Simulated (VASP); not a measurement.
Cost and result of VASP (PAW) for the bulk modulus of RuO2 (rutile). Static lattice, third-order Birch-Murnaghan fit over five volumes. The cost counts the five points of the equation of state, all on the same k-mesh and cut-off. With PBE it took about 10 core-minutes. The timings are rough (shared machines, no repeats); factors under 2 mean little.

Measured: 270 GPa (as given by YANLING LI et al., International Journal of Modern Physics C (2008), arXiv:0807.3251).

```tsv
level	k-mesh	cut-off (eV)	bulk modulus (GPa)	error (%)	cost over PBE
PBE	7×7×10	520	250	-7.2	reference
PBEsol	7×7×10	520	278	+3.0	within a factor of 2
r2SCAN	7×7×10	520	278	+2.9	about 4 times
```

Within 10 % of the measurement lie PBE, PBEsol, r2SCAN; PBE, PBEsol stand at the low end of their costs.

The compound is RuO2 in the rutile structure.
